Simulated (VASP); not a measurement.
# YS in VASP: reference runs

How does YS come out in PBE? The cell is run as given.

Everything below comes from runs of VASP 6.6.1. Logs are shortened: lines on timing, memory, paths and dates and some standing lists are left out, and cuts for length are marked.

### 1 The cell of the first run

The cell holds a slab with vacuum, 10 atoms: a = 3.880 Å, b = 3.880 Å, c = 25.975 Å, α = 90.00°, β = 90.00°, γ = 90.00°.

### 2 Single point, PBE (the (1 0 0) slab of YS, cut from the database cell, not relaxed)

INCAR reads:

```
SYSTEM = YS
PREC = Accurate
ENCUT = 520
EDIFF = 1E-7
ISMEAR = -1
SIGMA = 0.05
LREAL = .FALSE.
LASPH = .TRUE.
NELM = 100
ALGO = Normal
ISIF = 2
LWAVE = .FALSE.
LCHARG = .TRUE.
LDIPOL = .TRUE.
IDIPOL = 3
DIPOL = 0.5 0.5 0.500
GGA = PE
LELF = .TRUE.
LVHAR = .TRUE.
LVACPOTAV = .TRUE.
NBANDS = 54
```

KPOINTS reads:

```
regular mesh
0
G
  7 7 1
  0 0 0
```

POSCAR reads:

```
YS
1.0
    3.8801070404      0.0000000000      0.0000000000
    0.0000000000      3.8801070404      0.0000000000
    0.0000000000      0.0000000000     25.9746000000
Y S
5 5
Direct
    0.0000000000      0.0000000000      0.2887436188
    0.5000000000      0.5000000000      0.3943718094
    0.0000000000      0.0000000000      0.5000000000
    0.5000000000      0.5000000000      0.6056281906
    0.0000000000      0.0000000000      0.7112563812
    0.5000000000      0.5000000000      0.2887436188
    0.0000000000      0.0000000000      0.3943718094
    0.5000000000      0.5000000000      0.5000000000
    0.0000000000      0.0000000000      0.6056281906
    0.5000000000      0.5000000000      0.7112563812
```

Potentials or basis: VASP PAW PBE potentials, release 64 (Y_sv, S).

On the command line:

```console
$ cat potpaw_PBE.64/Y_sv/POTCAR potpaw_PBE.64/S/POTCAR > POTCAR
$ mpirun -np 1 vasp_std > vasp.out
```

OUTCAR:

```text
SYSTEM = YS
   PREC = Accurate
   ENCUT = 520
   EDIFF = 1E-7
   ISMEAR = -1
   LREAL = .FALSE.
   LASPH = .TRUE.
   NELM = 100
   ISIF = 2
   GGA = PE

 ion  position               nearest neighbor table
   1  0.000  0.000  0.289-   7 2.74   6 2.74   6 2.74   6 2.74   6 2.74   2 3.88   2 3.88   2 3.88
                             2 3.88
   2  0.500  0.500  0.394-   6 2.74   8 2.74   7 2.74   7 2.74   7 2.74   7 2.74   3 3.88   3 3.88
                             1 3.88   3 3.88   1 3.88   1 3.88   3 3.88   1 3.88
   3  0.000  0.000  0.500-   7 2.74   9 2.74   8 2.74   8 2.74   8 2.74   8 2.74   4 3.88   4 3.88
                             2 3.88   4 3.88   2 3.88   2 3.88   4 3.88   2 3.88
   4  0.500  0.500  0.606-   8 2.74  10 2.74   9 2.74   9 2.74   9 2.74   9 2.74   5 3.88   5 3.88
                             3 3.88   5 3.88   3 3.88   3 3.88   5 3.88   3 3.88
   5  0.000  0.000  0.711-   9 2.74  10 2.74  10 2.74  10 2.74  10 2.74   4 3.88   4 3.88   4 3.88
                             4 3.88
   6  0.500  0.500  0.289-   2 2.74   1 2.74   1 2.74   1 2.74   1 2.74
   7  0.000  0.000  0.394-   1 2.74   3 2.74   2 2.74   2 2.74   2 2.74   2 2.74
   8  0.500  0.500  0.500-   2 2.74   4 2.74   3 2.74   3 2.74   3 2.74   3 2.74
   9  0.000  0.000  0.606-   3 2.74   5 2.74   4 2.74   4 2.74   4 2.74   4 2.74
  10  0.500  0.500  0.711-   4 2.74   5 2.74   5 2.74   5 2.74   5 2.74

  LATTYP: Found a simple tetragonal cell.
 ALAT       =     3.8801070404
 C/A-ratio  =     6.6942998555

  Lattice vectors:

 A1 = (   3.8801070404,   0.0000000000,   0.0000000000)
 A2 = (   0.0000000000,   3.8801070404,   0.0000000000)
 A3 = (   0.0000000000,   0.0000000000,  25.9746000000)

Analysis of symmetry for initial positions (statically):
=====================================================================
 Subroutine PRICEL returns:
 Original cell was already a primitive cell.

 Routine SETGRP: Setting up the symmetry group for a
 simple tetragonal supercell.

 Subroutine GETGRP returns: Found 16 space group operations
 (whereof 16 operations were pure point group operations)
 out of a pool of 16 trial point group operations.

The static configuration has the point symmetry D_4h.

Analysis of symmetry for dynamics (positions and initial velocities):
=====================================================================
 Subroutine PRICEL returns:
 Original cell was already a primitive cell.

 Routine SETGRP: Setting up the symmetry group for a
 simple tetragonal supercell.

 Subroutine GETGRP returns: Found 16 space group operations
 (whereof 16 operations were pure point group operations)
 out of a pool of 16 trial point group operations.

The dynamic configuration has the point symmetry D_4h.

 Subroutine INISYM returns: Found 16 space group operations
 (whereof 16 operations are pure point group operations),
 and found     1 'primitive' translations

----------------------------------------------------------------------------------------

                                     Primitive cell

  volume of cell :     391.0536

  direct lattice vectors                    reciprocal lattice vectors
     3.880107040  0.000000000  0.000000000     0.257724849  0.000000000  0.000000000
     0.000000000  3.880107040  0.000000000     0.000000000  0.257724849  0.000000000
     0.000000000  0.000000000 25.974600000     0.000000000  0.000000000  0.038499149

  length of vectors
     3.880107040  3.880107040 25.974600000     0.257724849  0.257724849  0.038499149

  position of ions in fractional coordinates (direct lattice)
     0.000000000  0.000000000  0.288743619
     0.500000000  0.500000000  0.394371809
     0.000000000  0.000000000  0.500000000
     0.500000000  0.500000000  0.605628191
     0.000000000  0.000000000  0.711256381
     0.500000000  0.500000000  0.288743619
     0.000000000  0.000000000  0.394371809
     0.500000000  0.500000000  0.500000000
     0.000000000  0.000000000  0.605628191
     0.500000000  0.500000000  0.711256381

  ion indices of the primitive-cell ions
   primitive index   ion index
                 1           1
                 2           2
                 3           3
                 4           4
                 5           5
                 6           6
                 7           7
                 8           8
                 9           9
                10          10

----------------------------------------------------------------------------------------

 KPOINTS: regular mesh

Automatic generation of k-mesh.
 Grid dimensions read from file:
 generate k-points for:    7    7    1

 Generating k-lattice:

  Cartesian coordinates                     Fractional coordinates (reciprocal lattice)
     0.036817836  0.000000000  0.000000000     0.142857143  0.000000000  0.000000000
     0.000000000  0.036817836  0.000000000     0.000000000  0.142857143  0.000000000
     0.000000000  0.000000000  0.038499149     0.000000000  0.000000000  1.000000000

  Length of vectors
     0.036817836  0.036817836  0.038499149

  Shift w.r.t. Gamma in fractional coordinates (k-lattice)
     0.000000000  0.000000000  0.000000000

 Subroutine IBZKPT returns following result:
 ===========================================

 Found     10 irreducible k-points:

 Following reciprocal coordinates:
            Coordinates               Weight
  0.000000  0.000000  0.000000      1.000000
  0.142857  0.000000  0.000000      4.000000
  0.285714  0.000000  0.000000      4.000000
  0.428571  0.000000  0.000000      4.000000
  0.142857  0.142857  0.000000      4.000000
  0.285714  0.142857  0.000000      8.000000
  0.428571  0.142857  0.000000      8.000000
  0.285714  0.285714  0.000000      4.000000
  0.428571  0.285714  0.000000      8.000000
  0.428571  0.428571  0.000000      4.000000
   k-points           NKPTS =     10   k-points in BZ     NKDIM =     10   number of bands    NBANDS=     54
   number of dos      NEDOS =    301   number of ions     NIONS =     10
   total plane-waves  NPLWV = 176400
   dimension x,y,z NGX =    30 NGY =   30 NGZ =  196
   dimension x,y,z NGXF=    60 NGYF=   60 NGZF=  392
   ions per type =               5   5
   NGX,Y,Z   is equivalent  to a cutoff of  12.85, 12.85, 12.54 a.u.
   NGXF,Y,Z  is equivalent  to a cutoff of  25.71, 25.71, 25.09 a.u.
 SYSTEM =  YS
   PREC   = accura    normal or accurate (medium, high low for compatibility)
   ISTART =      0    job   : 0-new  1-cont  2-samecut
   ICHARG =      2    charge: 1-file 2-atom 10-const
   ISPIN  =      1    spin polarized calculation?
   LNONCOLLINEAR =      F non collinear calculations
   LSORBIT =      F    spin-orbit coupling
   LASPH  =      T    aspherical Exc in radial PAW
   ENCUT  =  520.0 eV  38.22 Ry    6.18 a.u.   7.21  7.21 48.30*2*pi/ulx,y,z
   NELM   =    100;   NELMIN=  2; NELMDL= -5     # of ELM steps
   EDIFF  = 0.1E-06   stopping-criterion for ELM
   LREAL  =      F    real-space projection
   EDIFFG = 0.1E-05   stopping-criterion for IOM
   NSW    =      0    number of steps for IOM
   IBRION =     -1    ionic relax: 0-MD 1-quasi-New 2-CG
   NFREE  =      0    steps in history (QN), initial steepest desc. (CG)
   ISIF   =      2    stress and relaxation
   ISYM   =      2    0-nonsym 1-usesym 2-fastsym
   POTIM  = 0.5000    time-step for ionic-motion
   TEBEG  =    0.0;   TEEND  =   0.0 temperature during run
   PSTRESS=    0.0 pullay stress
   NELECT =      85.0000    total number of electrons
   NUPDOWN=      -1.0000    fix difference up-down
   EMIN   =  10.00;   EMAX   =-10.00  energy-range for DOS
   EFERMI =   0.00;   METHOD = LEGACY
   ISMEAR =    -1;   SIGMA  =   0.05  broadening in eV -4-tet -1-fermi 0-gaus
   EFERMI_NEDOS =   21; number of points for ismear=-14 and -15
   IALGO  =     38    algorithm
   IMIX   =      4    mixing-type and parameters
     AMIX     =   0.40;   BMIX     =  1.00
     AMIX_MAG =   1.60;   BMIX_MAG =  1.00
  volume/ion in A,a.u.               =      39.11       263.90
  Fermi-wavevector in a.u.,A,eV,Ry     =   0.984319  1.860093 13.182456  0.968883
  Thomas-Fermi vector in A             =   2.115542
   LORBIT       =      0    0 simple, 1 ext, 2 COOP (PROOUT), +10 PAW based schemes
   GGA     = PE    functional components
   LHFCALC =     F    Hartree Fock is set to
   AEXX    =    0.0000 exact exchange contribution
   IVDW    =     0    specifies the selected vdW correction
   LEPSILON=     F    determine dielectric tensor
   LRPA    =     F    only Hartree local field effects (RPA)
 non-spin polarized calculation
  energy-cutoff  :      520.00
  volume of cell :      391.05
 maximum number of plane-waves:     10560
 NGX is ok and might be reduce to    30
   NGX = 15   NGY = 15   NGZ = 97

 number of electron      84.9999993 magnetization

 dipolmoment           0.000000      0.000000     -0.000000 electrons x Angstroem

 Free energy of the ion-electron system (eV)
  ---------------------------------------------------
  ext. energy  EPLUGINS =         0.00000000
  ---------------------------------------------------
  free energy    TOTEN  =       -71.60315150 eV

  energy without entropy =      -71.55391971  energy(sigma->0) =      -71.57853561

 E-fermi :   2.6805     XC(G=0):  -6.2822

 val. band max:        2.6737516610   @ k =   0.1429   0.0000   0.0000
 cond. band min:       2.7211583841   @ k =   0.1429   0.0000   0.0000
 fundamental gap:      0.0474067230
 Fermi energy:         2.6804757713

 k-point     1 :       0.0000    0.0000    0.0000
  band No.  band energies     occupation
      1     -41.1501      2.00000
      2     -41.1501      2.00000
      3     -40.7980      2.00000
      4     -40.6878      2.00000
      5     -40.6862      2.00000
      6     -21.3092      2.00000
[... 46 lines left out ...]
     53       3.5851      0.00000
     54       3.7376      0.00000
[... 511 lines left out ...]
     53       5.4776      0.00000
     54       5.6472      0.00000

------------------------ aborting loop because EDIFF is reached ----------------------------------------

  FORCE on cell =-STRESS in cart. coord.  units (eV):
  Direction    XX          YY          ZZ          XY          YZ          ZX
  --------------------------------------------------------------------------------------
  -------------------------------------------------------------------------------------
  Total       -0.1668900     -0.1668900      0.9257408      0.0000000      0.0000000      0.0000000
  in kB       -0.6837615     -0.6837615      3.7928330      0.0000000      0.0000000      0.0000000
  external PRESSURE =       0.8084367 kB  Pullay stress =       0.0000000 kB

 VOLUME and BASIS-vectors are now :
 -----------------------------------------------------------------------------
  energy-cutoff  :      520.00
  volume of cell :      391.05
      direct lattice vectors                 reciprocal lattice vectors
     3.880107040  0.000000000  0.000000000     0.257724849  0.000000000  0.000000000
     0.000000000  3.880107040  0.000000000     0.000000000  0.257724849  0.000000000
     0.000000000  0.000000000 25.974600000     0.000000000  0.000000000  0.038499149

 POSITION                                       TOTAL-FORCE (eV/Angst)
 -----------------------------------------------------------------------------------
      0.00000      0.00000      7.50000        -0.000000      0.000000      1.041421
      1.94005      1.94005     10.24365        -0.000000     -0.000000     -0.040845
      0.00000      0.00000     12.98730        -0.000000      0.000000      0.000000
      1.94005      1.94005     15.73095        -0.000000     -0.000000      0.040845
      0.00000      0.00000     18.47460        -0.000000      0.000000     -1.041421
      1.94005      1.94005      7.50000        -0.000000      0.000000     -0.967993
      0.00000      0.00000     10.24365         0.000000      0.000000     -0.284341
      1.94005      1.94005     12.98730        -0.000000      0.000000      0.000000
      0.00000      0.00000     15.73095         0.000000      0.000000      0.284341
      1.94005      1.94005     18.47460        -0.000000      0.000000      0.967993
 -----------------------------------------------------------------------------------
    total drift:                                0.000000      0.000000     -0.000000

  FREE ENERGIE OF THE ION-ELECTRON SYSTEM (eV)
  ---------------------------------------------------
  free  energy   TOTEN  =       -71.6031515047 eV

  energy  without entropy=      -71.5539197079  energy(sigma->0) =      -71.57853561

 vacuum level on the upper side and lower side of the slab         4.887         4.887
```

Wall time 13 min (1 thread of Intel Xeon Platinum 8259CL at 2.50GHz (Skylake/Cascade Lake), shared host); peak memory 0.52 GiB.

What came out:

| Item | Value |
| --- | --- |
| Free energy | -71.6032 eV |
| Largest force | 1.041 eV/Å |
| Band gap on the k mesh | none (metal or under the smearing width) |
| Work function of the upper face | 2.21 eV |
| Work function of the lower face | 2.21 eV |

Forces on the atoms (eV/Å):
```
Y    0.000  0.000  1.041
Y    0.000  0.000 -0.041
Y    0.000  0.000  0.000
Y    0.000  0.000  0.041
Y    0.000  0.000 -1.041
S    0.000  0.000 -0.968
S    0.000  0.000 -0.284
S    0.000  0.000  0.000
S    0.000  0.000  0.284
S    0.000  0.000  0.968
```

Levels at points of the mesh, in eV from the Fermi level:
| k point | band 40 | band 41 | band 42 | band 43 | band 44 | band 45 | band 46 | band 47 |
| --- | --- | --- | --- | --- | --- | --- | --- | --- |
| (0.00, 0.00, 0.00) | -3.50 | -2.29 | -1.97 | -1.52 | -0.94 | -0.44 | -0.14 | 0.09 |
